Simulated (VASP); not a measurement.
# A VASP study of RbTe2 (MS2): structure first, properties next, part 3 of 3

Aim: relax RbTe2, then compute properties on the relaxed cell. The cell is invented: it takes the structure of a Materials Project entry for CuTe2 (space group 164 there), with some of its atoms replaced by other elements, volume scaled by an estimate. It may not be a known or stable phase.

VASP 6.6.1; MS2; plane waves and PAW (Te, Rb_sv); invented cell.

Still holding for the runs below: This run has no spin polarisation. Its electron count is odd, so without a moment it is a metal by construction. The k-mesh is coarse for a metal.

So far. Step 4 (Second relaxation): It ends with forces that vanish by symmetry and a pressure of 0.00 GPa. The volume moved by under 0.01 %: the run met its threshold at the first step. Step 5 (Single point with fields (MS2)): In this run the pressure is 0.00 GPa, small enough to go on. The relaxed cell has a = 6.234, c = 3.031 Å (conventional setting).

## 6. Bands along the symmetry lines (MS2)

Levels along the symmetry lines show where the bands peak and cross; KPOINTS_OPT computes them in the converged potential.

Input file INCAR:

```
SYSTEM = RbTe2
PREC = Accurate
ENCUT = 400
EDIFF = 1E-06
NELM = 100
ISMEAR = 0
SIGMA = 0.05
LREAL = .FALSE.
ALGO = Normal
METAGGA = MS2
LASPH = .TRUE.
NBANDS = 23
LORBIT = 11
LWAVE = .FALSE.
LCHARG = .FALSE.
```

Input file POSCAR:

```
RbTe2
1.0
    6.2335495478      0.0000000000      0.0000000000
   -3.1167747739      5.3984122675      0.0000000000
    0.0000000000      0.0000000000      3.0310259800
Te Rb
2 1
Direct
    0.3333333330      0.6666666670      0.5000000000
    0.6666666670      0.3333333330      0.5000000000
    0.0000000000      0.0000000000      0.0000000000
```

Input file KPOINTS:

```
Automatic mesh
0
Gamma
4 4 7
0 0 0
```

Input file KPOINTS_OPT:

```
Line mode
16
Line-mode
Reciprocal
  0.00000000   0.00000000   0.00000000 GAMMA
  0.50000000   0.00000000   0.00000000 M

  0.50000000   0.00000000   0.00000000 M
  0.33333333   0.33333333   0.00000000 K

  0.33333333   0.33333333   0.00000000 K
  0.00000000   0.00000000   0.00000000 GAMMA

  0.00000000   0.00000000   0.00000000 GAMMA
  0.00000000   0.00000000   0.50000000 A

  0.00000000   0.00000000   0.50000000 A
  0.50000000   0.00000000   0.50000000 L

  0.50000000   0.00000000   0.50000000 L
  0.33333333   0.33333333   0.50000000 H

  0.33333333   0.33333333   0.50000000 H
  0.00000000   0.00000000   0.50000000 A

  0.50000000   0.00000000   0.50000000 L
  0.50000000   0.00000000   0.00000000 M

  0.33333333   0.33333333   0.00000000 K
  0.33333333   0.33333333   0.50000000 H
```

The projector-augmented-wave data sets are Te and Rb_sv (PBE family, release 64).

Started as:

```
$ mpirun -np 1 vasp_std
```

What it wrote:

```text
[... set-up lines as in an earlier step ...]
 entering main loop
       N       E                     dE             d eps       ncg     rms          rms(c)
DAV:   1     0.588436735757E+02    0.58844E+02   -0.65677E+03   736   0.581E+02
DAV:   2    -0.126244434375E+02   -0.71468E+02   -0.69113E+02   925   0.119E+02
DAV:   3    -0.169175389680E+02   -0.42931E+01   -0.42213E+01  1177   0.270E+01
DAV:   4    -0.169960350997E+02   -0.78496E-01   -0.77986E-01   834   0.397E+00
DAV:   5    -0.169972196521E+02   -0.11846E-02   -0.11813E-02  1051   0.455E-01    0.130E+01
DAV:   6    -0.570218919631E-01    0.16940E+02   -0.36513E+01  1029   0.171E+01    0.625E+00
DAV:   7    -0.137905964238E+01   -0.13220E+01   -0.62713E+00   958   0.775E+00    0.471E+00
DAV:   8    -0.707574735159E+00    0.67148E+00   -0.40677E-01  1148   0.306E+00    0.218E+00
DAV:   9    -0.620642382702E+00    0.86932E-01   -0.23855E-01  1015   0.199E+00    0.122E+00
DAV:  10    -0.626622338366E+00   -0.59800E-02   -0.25302E-02  1174   0.773E-01    0.740E-01
DAV:  11    -0.625018515307E+00    0.16038E-02   -0.10134E-02  1103   0.547E-01    0.146E-01
DAV:  12    -0.625126495422E+00   -0.10798E-03   -0.31931E-04  1063   0.103E-01    0.124E-01
DAV:  13    -0.625085148337E+00    0.41347E-04   -0.49137E-05  1114   0.396E-02    0.368E-02
DAV:  14    -0.625077072415E+00    0.80759E-05   -0.28280E-05  1063   0.229E-02    0.957E-03
DAV:  15    -0.625079653722E+00   -0.25813E-05   -0.22558E-06   928   0.884E-03    0.382E-03
DAV:  16    -0.625079506977E+00    0.14675E-06   -0.12785E-07   522   0.186E-03
   1 F= -.62507951E+00 E0= -.62321380E+00  d E =-.373142E-02
 Start KPOINTS_OPT (optional k-point list driver)
k-point batch [1-16\144]
       N       E                     dE             ncg
DAV:   1    -0.396360779832E+03   -0.24089E+04      736
DAV:   2    -0.163551995201E+04   -0.12392E+04      932
DAV:   3    -0.170128145866E+04   -0.65762E+02      995
DAV:   4    -0.170349295030E+04   -0.22115E+01     1084
DAV:   5    -0.170351213141E+04   -0.19181E-01      980
DAV:   6    -0.170351257145E+04   -0.44004E-03     1028
DAV:   7    -0.170351257379E+04   -0.23380E-05      924
DAV:   8    -0.170351257383E+04   -0.45449E-07      613
[...]
k-point batch [129-144\144]
       N       E                     dE             ncg
DAV:   1    -0.337880456253E+03   -0.83119E+04      736
DAV:   2    -0.158271426425E+04   -0.12448E+04     1000
DAV:   3    -0.165179626481E+04   -0.69082E+02      950
DAV:   4    -0.165389187262E+04   -0.20956E+01     1106
DAV:   5    -0.165391067208E+04   -0.18799E-01      957
DAV:   6    -0.165391116687E+04   -0.49479E-03     1100
DAV:   7    -0.165391116922E+04   -0.23462E-05      878
DAV:   8    -0.165391116927E+04   -0.45977E-07      606
```

The job ended after 11 min (1 MPI rank of AMD EPYC 7R43, shared host; peak memory 0.15 GiB).

Parts of OUTCAR (step 6):

```text
   k-points           NKPTS =     16   k-points in BZ     NKDIM =     16   number of bands    NBANDS=     23

   NELECT =      21.0000    total number of electrons

 E-fermi :   4.2151

 k-point     1 :       0.0000    0.0000    0.0000
  band No.  band energies     occupation
    ...
      6      -6.6852      2.00000
      7       0.4125      2.00000
      8       0.4125      2.00000
      9       2.9130      2.00000
     10       2.9130      2.00000
     11       7.1869      0.00000
     12       8.1583      0.00000
     13       9.1804      0.00000
     14       9.4014      0.00000
     15      11.5632      0.00000
    ...

  Total        0.0119238      0.0119238     -0.0226114      0.0000000      0.0000000      0.0000000
  in kB        0.1872990      0.1872990     -0.3551784      0.0000000      0.0000000      0.0000000
  external PRESSURE =       0.0064732 kB  Pullay stress =       0.0000000 kB

 POSITION                                       TOTAL-FORCE (eV/Angst)
 -----------------------------------------------------------------------------------
     -0.00000      3.59894      1.51551        -0.000000      0.000000     -0.000000
      3.11677      1.79947      1.51551         0.000000     -0.000000      0.000000
      0.00000      0.00000      0.00000        -0.000000      0.000000      0.000000
 -----------------------------------------------------------------------------------
    total drift:                                0.000000     -0.000000     -0.000000

  FREE ENERGIE OF THE ION-ELECTRON SYSTEM (eV)
  ---------------------------------------------------
  free  energy   TOTEN  =        -0.6250795070 eV

  energy  without entropy=       -0.6213480910  energy(sigma->0) =       -0.62321380

[... 8 parts as in an earlier step ...]

[... 8 further parts left out ...]
```

Spin-orbit coupling is off here; with elements this heavy it splits and shifts levels by tenths of an eV or more.

This step gave:

- bands: 23
- pressure: 6.47e-4 GPa

Electronic bands along the path, in eV, zero at the Fermi level; # counts the bands kept:

```tsv
point	#2	#3	#4	#5	#6	#7	#8	#9
Γ	-3.80	-3.80	-1.30	-1.30	2.97	3.94	4.97	5.19
0.53 of the way	-3.82	-3.45	-1.69	-1.06	3.84	4.05	4.79	4.99
M	-3.83	-3.45	-1.43	-0.85	3.39	4.21	4.58	4.64
0.53 of the way	-4.19	-2.88	-1.86	-0.44	3.28	4.26	4.47	4.52
K	-4.34	-2.33	-2.33	-0.20	3.13	4.38	4.38	4.51
0.53 of the way	-3.92	-3.30	-1.81	-0.97	3.80	4.05	4.79	5.10
Γ	-3.80	-3.80	-1.30	-1.30	2.97	3.94	4.97	5.19
0.47 of the way	-3.02	-3.02	-0.96	-0.73	-0.73	0.31	4.35	6.39
A	-5.10	-3.86	-1.50	-1.50	0.08	0.08	3.58	3.58
0.53 of the way	-4.90	-4.08	-1.83	-1.35	0.59	0.78	3.76	4.00
L	-4.64	-4.35	-2.02	-1.02	0.54	1.37	3.69	3.94
0.53 of the way	-4.60	-4.39	-1.96	-0.89	0.10	1.64	3.18	4.74
H	-4.49	-4.49	-1.94	-0.47	-0.47	1.80	3.00	4.97
0.53 of the way	-4.90	-4.08	-1.81	-1.36	0.49	0.88	3.58	4.29
A	-5.10	-3.86	-1.50	-1.50	0.08	0.08	3.58	3.58
jump to L	-4.64	-4.35	-2.02	-1.02	0.54	1.37	3.69	3.94
0.47 of the way	-2.99	-2.39	-1.39	-0.98	-0.50	0.13	4.71	5.02
M	-3.83	-3.45	-1.43	-0.85	3.39	4.21	4.58	4.64
jump to K	-4.34	-2.33	-2.33	-0.20	3.13	4.38	4.38	4.51
0.47 of the way	-3.51	-1.67	-1.67	-0.38	-0.38	0.53	4.31	5.30
H	-4.49	-4.49	-1.94	-0.47	-0.47	1.80	3.00	4.97
```

Of the projections kept (Te, Rb), the largest for each band there; the rest of the weight can lie on other orbitals:

```tsv
point	#2	#3	#4	#5	#6	#7	#8	#9
Γ	Te 0.98	Te 0.98	Te 0.92	Te 0.92	Rb 0.63	Te 1.00	Te 1.00	Rb 0.90
M	Te 0.93	Te 0.97	Te 0.98	Te 0.97	Rb 0.59	Te 0.99	Te 1.00	Rb 0.91
K	Te 0.97	Te 0.95	Te 0.95	Te 1.00	Rb 0.59	Te 1.00	Te 1.00	Rb 0.61
Γ	Te 0.98	Te 0.98	Te 0.92	Te 0.92	Rb 0.63	Te 1.00	Te 1.00	Rb 0.90
A	Te 0.99	Te 1.00	Te 1.00	Te 1.00	Te 0.91	Te 0.91	Te 0.64	Te 0.64
L	Te 0.98	Te 1.00	Te 0.97	Te 0.97	Te 0.98	Te 1.00	Te 0.64	Te 0.86
```

There is no gap at this level.

## 7. Density of states (MS2)

A density of states needs more k-points than a total energy; ISMEAR = -5 takes tetrahedra, and LORBIT projects the states on the PAW spheres. The mesh is finer than in the run before.

INCAR: that of step 6 with these lines changed.

```diff
@@ -5,3 +5,3 @@
 NELM = 100
-ISMEAR = 0
+ISMEAR = -5
 SIGMA = 0.05
@@ -15 +15,2 @@
 LCHARG = .FALSE.
+NEDOS = 2001
```

POSCAR is that of step 6.

Input file KPOINTS:

```
Automatic mesh
0
Gamma
6 6 11
0 0 0
```

Started as:

```
$ mpirun -np 1 vasp_std
```

What it wrote:

```text
[... set-up lines as in an earlier step ...]
 entering main loop
       N       E                     dE             d eps       ncg     rms          rms(c)
DAV:   1     0.595045006163E+02    0.59505E+02   -0.64998E+03  1932   0.578E+02
DAV:   2    -0.123933656208E+02   -0.71898E+02   -0.69541E+02  2579   0.120E+02
DAV:   3    -0.168266914209E+02   -0.44333E+01   -0.43529E+01  3046   0.274E+01
DAV:   4    -0.168846691632E+02   -0.57978E-01   -0.57299E-01  2269   0.344E+00
DAV:   5    -0.168854838158E+02   -0.81465E-03   -0.77648E-03  2668   0.387E-01    0.129E+01
DAV:   6     0.141369892707E+00    0.17027E+02   -0.35339E+01  2757   0.169E+01    0.608E+00
DAV:   7    -0.120031312117E+01   -0.13417E+01   -0.62923E+00  2505   0.782E+00    0.459E+00
DAV:   8    -0.566100115158E+00    0.63421E+00   -0.38729E-01  3023   0.302E+00    0.216E+00
DAV:   9    -0.484299507668E+00    0.81801E-01   -0.23822E-01  2696   0.199E+00    0.119E+00
DAV:  10    -0.490744114189E+00   -0.64446E-02   -0.24035E-02  3016   0.742E-01    0.717E-01
DAV:  11    -0.489341047822E+00    0.14031E-02   -0.82450E-03  2827   0.497E-01    0.127E-01
DAV:  12    -0.489557495826E+00   -0.21645E-03   -0.37332E-04  3008   0.874E-02    0.123E-01
DAV:  13    -0.489489107023E+00    0.68389E-04   -0.68671E-05  2803   0.458E-02    0.297E-02
DAV:  14    -0.489492270027E+00   -0.31630E-05   -0.25329E-05  2943   0.209E-02    0.690E-03
DAV:  15    -0.489492216997E+00    0.53030E-07   -0.15460E-06  2298   0.765E-03
   1 F= -.48949222E+00 E0= -.48949222E+00  d E =0.000000E+00
 -----------------------------------------------------------------------------
|                                                                             |
|           W    W    AA    RRRRR   N    N  II  N    N   GGGG   !!!           |
|           W    W   A  A   R    R  NN   N  II  NN   N  G    G  !!!           |
|           W    W  A    A  R    R  N N  N  II  N N  N  G       !!!           |
|           W WW W  AAAAAA  RRRRR   N  N N  II  N  N N  G  GGG   !            |
|           WW  WW  A    A  R   R   N   NN  II  N   NN  G    G                |
|           W    W  A    A  R    R  N    N  II  N    N   GGGG   !!!           |
|                                                                             |
|     Tetrahedron method does not include variations of the Fermi             |
|     occupations, so forces and stress will be inaccurate. We suggest        |
|     using a different smearing scheme ISMEAR = 1 or 2 for metals in         |
|     relaxations.                                                            |
|                                                                             |
 -----------------------------------------------------------------------------
```

The job ended after 6.7 min (1 MPI rank; peak memory 0.18 GiB).

Parts of OUTCAR (step 7):

```text
   k-points           NKPTS =     42   k-points in BZ     NKDIM =     42   number of bands    NBANDS=     23

   NELECT =      21.0000    total number of electrons

 E-fermi :   4.3448

 k-point     1 :       0.0000    0.0000    0.0000
  band No.  band energies     occupation
    ...
      6      -6.7040      2.00000
      7       0.4107      2.00000
      8       0.4107      2.00000
      9       2.9095      2.00000
     10       2.9095      2.00000
     11       7.1962      0.00000
     12       8.1400      0.00000
     13       9.1578      0.00000
     14       9.4110      0.00000
     15      11.5724      0.00000
    ...

  Total        0.0799944      0.0799944      0.0931468      0.0000000     -0.0000000     -0.0000000
  in kB        1.2565474      1.2565474      1.4631455      0.0000000     -0.0000000     -0.0000000
  external PRESSURE =       1.3254134 kB  Pullay stress =       0.0000000 kB

 POSITION                                       TOTAL-FORCE (eV/Angst)
 -----------------------------------------------------------------------------------
     -0.00000      3.59894      1.51551         0.000000      0.000000     -0.000000
      3.11677      1.79947      1.51551         0.000000     -0.000000      0.000000
      0.00000      0.00000      0.00000        -0.000000      0.000000     -0.000000
 -----------------------------------------------------------------------------------
    total drift:                                0.000000     -0.000000     -0.000000

  FREE ENERGIE OF THE ION-ELECTRON SYSTEM (eV)
  ---------------------------------------------------
  free  energy   TOTEN  =        -0.4894922170 eV

  energy  without entropy=       -0.4894922170  energy(sigma->0) =       -0.48949222

[... 6 parts as in an earlier step ...]

[... 10 further parts left out ...]
```

With tetrahedra the forces and stress of a metal are not exact derivatives of the energy.

This step gave:

- SCF cycles: 15
- irreducible k-points: 42
- free energy (TOTEN): -0.4895 eV
- Fermi energy: 4.345 eV
- pressure: 0.1325 GPa
- DOS at the Fermi level: 1.649 states/eV/cell

The density of states has structure finer than the step of the table below, so its rows give means over 0.5 eV, whole bins alone (the curve runs from -12.0 to 5.86 eV). Peaks (eV: height): total -11.92: 28.6, -11.31: 4.67, -1.66: 3.97, 4.54: 4.95; Te p -3.91: 0.999, -3.35: 1.09, -2.15: 1.18, -1.66: 1.67; Te s -11.56: 0.848, -11.31: 1.62, -11.07: 1.27, -9.80: 0.954; Rb p -11.92: 25.3.

States under -12.0 eV and over 5.9 eV are left out; flat bands give spikes narrower than the energy grid, so sums over such rows miss the true count of states. The density of states by energy, zero at the Fermi level; means over each step; values in states/eV/cell:

```tsv
energy (eV)	total	Te p	Te s	Rb p
-11.5	2.33	0.00968	0.939	0.845
-11.0	2.26	0.0207	1.03	0.679
-10.5	1.19	0.0228	0.764	0.0418
-10.0	1.22	0.0212	0.828	0.0188
-9.5	0.920	0.0139	0.651	0.00472
-9.0	0.567	0.00665	0.422	5.7e-4
-8.5	0.0603	4.5e-4	0.0468	0
-8.0	0	0	0	0
-7.5	0	0	0	0
-7.0	0	0	0	0
-6.5	0	0	0	0
-6.0	0	0	0	0
-5.5	0	0	0	0
-5.0	0.229	0.0953	0.00317	0.00104
-4.5	0.658	0.276	0.0114	0.00334
-4.0	1.92	0.744	0.0217	0.0162
-3.5	2.34	0.899	0.0392	0.0199
-3.0	1.77	0.690	0.0374	0.0173
-2.5	1.62	0.649	0.0261	0.0144
-2.0	2.14	0.884	0.0376	0.0114
-1.5	2.77	1.16	0.0760	0.0188
-1.0	1.83	0.808	0.0463	0.0149
-0.5	1.87	0.851	0.0332	0.00938
0.0	1.73	0.805	0.0318	0.00793
0.5	1.34	0.660	0.0237	0.00297
1.0	0.990	0.519	0.0197	8.8e-4
1.5	0.484	0.260	0.0153	2.3e-4
2.0	0.327	0.170	0.0140	2.0e-4
2.5	0.382	0.189	0.0141	3.6e-4
3.0	0.741	0.252	0.0162	8.8e-4
3.5	1.41	0.357	0.0155	0.00553
4.0	2.15	0.313	0.0308	0.0175
4.5	3.77	0.251	0.0839	0.0412
5.0	3.70	0.216	0.0590	0.0468
5.5	3.56	0.228	0.0386	0.0574
```

The finer mesh and the other smearing move the Fermi level by +0.13 eV from the 4×4×7 run, one measure of the sampling error in the zero of the bands above. Of the states within 0.3 eV of the Fermi level, the largest shares in the PAW spheres are Te p 47 %. The rest lies in smaller channels or between the spheres.

## 8. Elastic constants (MS2)

IBRION = 6 with ISIF = 3 strains the cell both ways at fixed fractional positions, and adds the ions' share afterwards from the force constants. Stress converges slowly with the basis, so the cutoff is raised.

Input file INCAR:

```
SYSTEM = RbTe2
PREC = Accurate
ENCUT = 500
EDIFF = 1E-07
NELM = 100
ISMEAR = 0
SIGMA = 0.05
LREAL = .FALSE.
ALGO = Normal
METAGGA = MS2
LASPH = .TRUE.
NBANDS = 16
LORBIT = 11
LWAVE = .FALSE.
LCHARG = .FALSE.
IBRION = 6
NFREE = 2
POTIM = 0.015
ISIF = 3
NSW = 1
```

POSCAR is that of step 7.

Input file KPOINTS:

```
Automatic mesh
0
Gamma
4 4 7
0 0 0
```

Started as:

```
$ mpirun -np 1 vasp_std
```

What it wrote:

```text
[... set-up lines as in an earlier step ...]
 entering main loop
       N       E                     dE             d eps       ncg     rms          rms(c)
DAV:   1     0.837925389008E+02    0.83793E+02   -0.78071E+03   512   0.100E+03
DAV:   2    -0.106592368250E+02   -0.94452E+02   -0.92738E+02   688   0.172E+02
DAV:   3    -0.168889825320E+02   -0.62297E+01   -0.61716E+01   808   0.443E+01
DAV:   4    -0.169951597674E+02   -0.10618E+00   -0.10386E+00   560   0.633E+00
[...]
DAV:  15    -0.624991360620E+00   -0.12949E-05   -0.16061E-06   664   0.962E-03    0.293E-03
DAV:  16    -0.624991686184E+00   -0.32556E-06   -0.30470E-07   728   0.337E-03    0.828E-04
DAV:  17    -0.624991709674E+00   -0.23490E-07   -0.14295E-08   464   0.922E-04
   1 F= -.62499171E+00 E0= -.62312645E+00  d E =-.373052E-02
[... from here on, the cycles between the ionic steps are left out ...]
   2 F= -.62235531E+00 E0= -.62079777E+00  d E =-.311509E-02
   3 F= -.62173223E+00 E0= -.62022952E+00  d E =-.300541E-02
   4 F= -.62247491E+00 E0= -.62105174E+00  d E =-.284634E-02
   5 F= -.62164977E+00 E0= -.62007491E+00  d E =-.314973E-02
   6 F= -.61375366E+00 E0= -.61179137E+00  d E =-.392459E-02
   7 F= -.61285331E+00 E0= -.61094031E+00  d E =-.382600E-02
   8 F= -.62471028E+00 E0= -.62315224E+00  d E =-.311608E-02
   9 F= -.62471019E+00 E0= -.62315213E+00  d E =-.311612E-02
  10 F= -.62429456E+00 E0= -.62244940E+00  d E =-.369031E-02
  11 F= -.62429460E+00 E0= -.62244944E+00  d E =-.369031E-02
  12 F= -.62428902E+00 E0= -.62244355E+00  d E =-.369094E-02
[...]
hard stop encountered!  aborting job ...
[...]
|     The electronic self-consistency was not achieved in the given           |
[...]
soft stop encountered!  aborting job ...
  13 F= -.62419445E+00 E0= -.62234895E+00  d E =-.369100E-02
 deleting file STOPCAR
```

The job ended after 39 min (1 MPI rank; peak memory 0.27 GiB).

The run was stopped at its time limit, by a STOPCAR file.

More ranks or a longer limit would be the way on.

## 9. Summary of results

```yaml
relaxed_volume: 34.00 Å³/atom
relaxed_conventional_cell_a_b_c: 6.234, 6.234, 3.031 Å; angles 90.0, 90.0, 120.0°
space_group_after_relaxing_within_0p02_a: P6/mmm (No. 191)
band_gap: none, a metal
dos_at_the_fermi_level: 1.65 states/eV/cell
```

In words: With MS2, RbTe2 relaxes to 34.00 Å³/atom in space group P6/mmm (held by the symmetry of the run) and comes out as a metal. Not obtained: elastic constants (MS2), because the run hit its time limit. Bands along the symmetry lines (MS2): Of the bands kept, 3 cross the Fermi level on this path. Spin-orbit coupling is left out, and with elements this heavy it would split and shift bands near the Fermi level. The k-sampling is coarse for a metal, so the Fermi level, pressures and the shape of the cell carry errors. With an odd electron count and no spin the cell is a metal by construction. No search among competing phases was made. All values are for a static lattice at zero temperature.

[Lines on the potential files, build, host, timing and source positions are cut from VASP's logs without a mark.]

[Logs are printed without paths, hosts, clocks, repeated set-up lines and the standing remarks that a program may print on its own settings, such as how far it seeks lower states.]

[Hosts, paths, dates, database ids (printed as entryN), source tags and the programs' standing remarks are cut or masked in the printed files.]

[A measured line is paired with the nearest computed mode of its activity, which favours agreement.]

[In band tables of VASP the shares of atoms and orbitals are scaled to a sum of 1 inside the atoms' spheres.]
